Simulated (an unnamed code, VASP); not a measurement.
# TiSeS in two plane-wave programs, part 2 of 2

One calculation is typed for both programs; each brings its own data sets. How far apart do they land? The structure shown is the end of the unnamed-code relaxation below.

VASP 6.6.1 and the unnamed code.

So far: Set-up; the unnamed code: relaxation, PBEsol with D3(BJ).

## (3) VASP: single point, PBEsol with D3(BJ)

Level of this step: PBEsol with D3(BJ), no spin polarisation; plane waves and PAW (Se, Ti_sv, S) (VASP).

The same cell, functional, mesh and smearing now go to VASP, with its own data sets.

Lines of VASP's logs that name or quote its potential files are left out.

Input file INCAR:

```
SYSTEM = TiSeS
PREC = Accurate
ENCUT = 500
EDIFF = 1E-06
NELM = 120
ISMEAR = -1
SIGMA = 0.05
LREAL = .FALSE.
ALGO = Normal
GGA = PS
IVDW = 12
NBANDS = 18
LASPH = .TRUE.
LORBIT = 11
LWAVE = .FALSE.
LCHARG = .FALSE.
ISIF = 2
LDIPOL = .TRUE.
IDIPOL = 3
DIPOL = 0.5 0.5 0.497
LVHAR = .TRUE.
GGA_COMPAT = .FALSE.
NELMDL = -8
```

Input file POSCAR:

```
TiSeS
1.0
    3.3641718811      0.0000000000      0.0000000000
   -1.6820859406      2.9134583118      0.0000000000
    0.0000000000      0.0000000000     17.9203091127
Se Ti S
1 1 1
Direct
    0.6666666667      0.3333333333      0.5839447611
    0.3333333333      0.6666666667      0.4925090764
    0.0000000000      0.0000000000      0.4162897055
```

Input file KPOINTS:

```
Automatic mesh
0
Gamma
12 12 1
0 0 0
```

Potentials, in the order of the species: Se, Ti_sv and S (PBE family, release 64).

The run is started by

```console
mpirun -np 1 vasp_std
```

Numbers of over 12 decimals in the logs are rounded to 6 here.

What it wrote:

```text
[banner, memory and clock lines left out]
running    1 mpi-ranks, on    1 nodes
 distrk:  each k-point on    1 cores,    1 groups
 distr:  one band on    1 cores,    1 groups

 POSCAR found type information on POSCAR SeTiS
 POSCAR found :  3 types and       3 ions
|                                                                             |
|               ----> ADVICE to this user running VASP <----                  |
|                                                                             |
|     You enforced a specific xc type in the INCAR file but a different       |
|     [... a line on the potential file left out ...]
|     I HOPE YOU KNOW WHAT YOU ARE DOING!                                     |
|                                                                             |

 LDA part: xc-table for (Slater+PW92), standard interpolation
 POSCAR, INCAR and KPOINTS ok, starting setup
 FFT: planning ... GRIDC
 FFT: planning ... GRID_SOFT
 FFT: planning ... GRID
 WAVECAR not read
 entering main loop
       N       E                     dE             d eps       ncg     rms          rms(c)
DAV:   1     0.173215303433E+03    0.17322E+03   -0.11253E+04   828   0.106E+03
DAV:   2     0.660566947564E+00   -0.17255E+03   -0.16959E+03   864   0.270E+02
DAV:   3    -0.220677377448E+02   -0.22728E+02   -0.22426E+02  1142   0.876E+01
DAV:   4    -0.232820198656E+02   -0.12143E+01   -0.12119E+01   938   0.191E+01
DAV:   5    -0.233707565937E+02   -0.88737E-01   -0.88727E-01  1060   0.414E+00
DAV:   6    -0.233717724326E+02   -0.10158E-02   -0.10157E-02   998   0.543E-01
DAV:   7    -0.233718141071E+02   -0.41675E-04   -0.41674E-04  1020   0.868E-02
DAV:   8    -0.233718144119E+02   -0.30479E-06   -0.30503E-06  1010   0.905E-03    0.141E+01
DAV:   9    -0.214749907280E+02    0.18968E+01   -0.29828E+01   828   0.449E+01    0.100E+01
DAV:  10    -0.206457908384E+02    0.82920E+00   -0.19113E+01   904   0.323E+01    0.585E+00
DAV:  11    -0.202862187706E+02    0.35957E+00   -0.35705E+00   756   0.151E+01    0.187E+00
DAV:  12    -0.202479398475E+02    0.38279E-01   -0.26029E-01   772   0.400E+00    0.712E-01
DAV:  13    -0.202449093152E+02    0.30305E-02   -0.15760E-02   852   0.981E-01    0.447E-01
DAV:  14    -0.202433200910E+02    0.15892E-02   -0.42067E-03   802   0.465E-01    0.224E-01
[...]
DAV:  21    -0.202430488715E+02   -0.13681E-04   -0.45817E-06   816   0.150E-02    0.453E-03
DAV:  22    -0.202430971948E+02   -0.48323E-04   -0.79947E-06   756   0.169E-02    0.656E-03
DAV:  23    -0.202431191144E+02   -0.21920E-04   -0.38258E-06   720   0.158E-02    0.339E-03
DAV:  24    -0.202431529397E+02   -0.33825E-04   -0.29005E-06   748   0.733E-03    0.119E-03
DAV:  25    -0.202431561907E+02   -0.32510E-05   -0.12171E-07   600   0.242E-03    0.128E-03
DAV:  26    -0.202431633049E+02   -0.71142E-05   -0.42322E-07   620   0.213E-03    0.706E-04
DAV:  27    -0.202431649661E+02   -0.16612E-05   -0.10762E-07   588   0.171E-03    0.341E-04
DAV:  28    -0.202431654929E+02   -0.52675E-06   -0.31430E-08   534   0.685E-04
   1 F= -.20953004E+02 E0= -.20948966E+02  d E =-.807565E-02
```

From OUTCAR (step 3):

```text
ion  position               nearest neighbor table
   1  0.667  0.333  0.584-   2 2.54   2 2.54   2 2.54
   2  0.333  0.667  0.493-   3 2.37   3 2.37   3 2.37   1 2.54   1 2.54   1 2.54
   3  0.000  0.000  0.416-   2 2.37   2 2.37   2 2.37

  LATTYP: Found a hexagonal cell.
 ALAT       =     3.3641718811
 C/A-ratio  =     5.3268113955

 Subroutine GETGRP returns: Found  6 space group operations
 (whereof  6 operations were pure point group operations)

The static configuration has the point symmetry C_3v.

 Found     19 irreducible k-points:

   k-points           NKPTS =     19   k-points in BZ     NKDIM =     19   number of bands    NBANDS=     18

   dimension x,y,z NGX =    28 NGY =   28 NGZ =  140
   dimension x,y,z NGXF=    56 NGYF=   56 NGZF=  280

   ENCUT  =  500.0 eV  36.75 Ry    6.06 a.u.   6.13  6.13 32.67*2*pi/ulx,y,z

   NELECT =      24.0000    total number of electrons

 k-points in reciprocal lattice and weights: Automatic mesh
   0.00000000  0.00000000  0.00000000       0.007
   0.08333333  0.00000000  0.00000000       0.042
   0.16666667  0.00000000  0.00000000       0.042
   0.25000000  0.00000000  0.00000000       0.042
   0.33333333  0.00000000  0.00000000       0.042
   0.41666667  0.00000000  0.00000000       0.042
   0.50000000  0.00000000  0.00000000       0.021
   0.08333333  0.08333333  0.00000000       0.042
   0.16666667  0.08333333  0.00000000       0.083
[...]
0.33333333  0.25000000  0.00000000       0.083
   0.33333333  0.33333333  0.00000000       0.014

 dipolmoment           0.000000      0.000000     -0.004843 electrons x Angstroem

 average (electrostatic) potential at core
       1 -59.5587       2 -83.0207       3 -93.1317

 E-fermi :  -1.7974

 k-point     1 :       0.0000    0.0000    0.0000
  band No.  band energies     occupation
    ...
      6     -14.6239      2.00000
      7      -6.6963      2.00000
      8      -4.3282      2.00000
      9      -4.3282      2.00000
     10      -3.5559      2.00000
     11      -1.2381      0.00003
     12      -1.2381      0.00003
     13      -1.1363      0.00000
     14      -1.1363      0.00000
     15      -0.8191      0.00000
    ...

 k-point     2 :       0.0833    0.0000    0.0000
  band No.  band energies     occupation
    ...
      8      -4.6854      2.00000
      9      -4.3077      2.00000
     10      -3.2917      2.00000
     11      -2.0889      1.99414
     12      -1.7555      0.60392
     13      -1.0723      0.00000
     14      -0.6486      0.00000
     15      -0.4970      0.00000
     16       1.6697      0.00000
     17       1.9750      0.00000
    ...

 k-point     3 :       0.1667    0.0000    0.0000
  band No.  band energies     occupation
    ...
      8      -5.2511      2.00000
      9      -4.2689      2.00000
     10      -3.4348      2.00000
     11      -2.9486      2.00000
     12      -2.2422      1.99973
     13      -1.2100      0.00002
     14      -0.2641      0.00000
     15      -0.2443      0.00000
     16       1.1845      0.00000
     17       1.8404      0.00000
    ...

 Edisp (eV)   -0.70984

  Total       0.01699     0.01699     0.03743    -0.00000     0.00000     0.00000
  in kB       0.15498     0.15498     0.34141    -0.00000     0.00000     0.00000
  external pressure =        0.22 kB  Pullay stress =        0.00 kB

  energy-cutoff  :      500.00
  volume of cell :      175.64
      direct lattice vectors                 reciprocal lattice vectors
     3.364171881  0.000000000  0.000000000     0.297249973  0.171617352  0.000000000
    -1.682085941  2.913458312  0.000000000     0.000000000  0.343234704  0.000000000
     0.000000000  0.000000000 17.920309113     0.000000000  0.000000000  0.055802609

 POSITION                                       TOTAL-FORCE (eV/Angst)
 -----------------------------------------------------------------------------------
      1.68209      0.97115     10.46447        -0.000000      0.000000      0.031545
     -0.00000      1.94231      8.82591        -0.000000     -0.000000     -0.019898
      0.00000      0.00000      7.46004         0.000000      0.000000     -0.011647
 -----------------------------------------------------------------------------------
    total drift:                                0.000000     -0.000000      0.000137

  FREE ENERGIE OF THE ION-ELECTRON SYSTEM (eV)
  ---------------------------------------------------
  free  energy   TOTEN  =       -20.9530042365 eV

  energy  without entropy=      -20.9449285869  energy(sigma->0) =      -20.94896641

 vacuum level on the upper side and lower side of the slab         3.590         3.680

 total charge
# of ion       s       p       d       tot
------------------------------------------
    1        1.480   2.338   0.039   3.857
    2        2.195   6.197   1.879  10.270
    3        1.349   2.379   0.000   3.728
--------------------------------------------------
tot          5.023  10.914   1.918  17.855

[... 3 further parts left out ...]
```

This run has no spin polarisation, so a moment on Ti, if there is one, isn't seen.

## (4) Differences

Known differences besides the potentials themselves: the data sets hold 34 valence electrons in the unnamed code (on its default PAW (the set named soft_2) files) and 24 in VASP; the cutoff is 420 eV in the unnamed code and 500 eV in VASP; the unnamed code makes its cores anew for this functional, VASP keeps those of its PBE data sets; the unnamed code's pressure holds a Pulay correction, VASP's none. Total energies have different zeros and are not compared.

Compared:

```csv
quantity,unnamed code,VASP,difference
pressure (GPa),0.00,0.02,-0.02
"work function, lower of the two faces (eV)",5.38,5.39,0.00
"work function, higher of the two faces (eV)",5.49,5.48,+0.01
```

The largest component of a force difference here is 25 meV/Å. Where the cell holds vacuum, a pressure given here is an average over it and none of the material.

## (5) Outcome

| Quantity | Value |
| --- | --- |
| difference in work function, higher of the two faces (single point, PBEsol with D3(BJ)) | 0.0097 eV |
| r.m.s. force difference (single point, PBEsol with D3(BJ)) | 11 meV/Å |

In words: The r.m.s. force difference is 11 meV/Å (single point, PBEsol with D3(BJ)), within the 12 meV/Å picked in this series as the mark of a large difference. The data sets hold unlike numbers of valence electrons (34 in the unnamed code and 24 in VASP), so part of the differences may come from the potentials. Such differences can come from data sets, numerical settings and the points named under the comparisons, not from the functional's error against experiment.

[Lines on the potential files, build, host, timing and source positions are cut from VASP's logs without a mark.]

[Logs are printed without paths, hosts, clocks, repeated set-up lines and the standing remarks that a program may print on its own settings, such as how far it seeks lower states.]

[Hosts, paths, dates, database ids (printed as entryN), source tags and the programs' standing remarks are cut or masked in the printed files.]

[VASP runs that did not converge can be left out without a line of their own.]
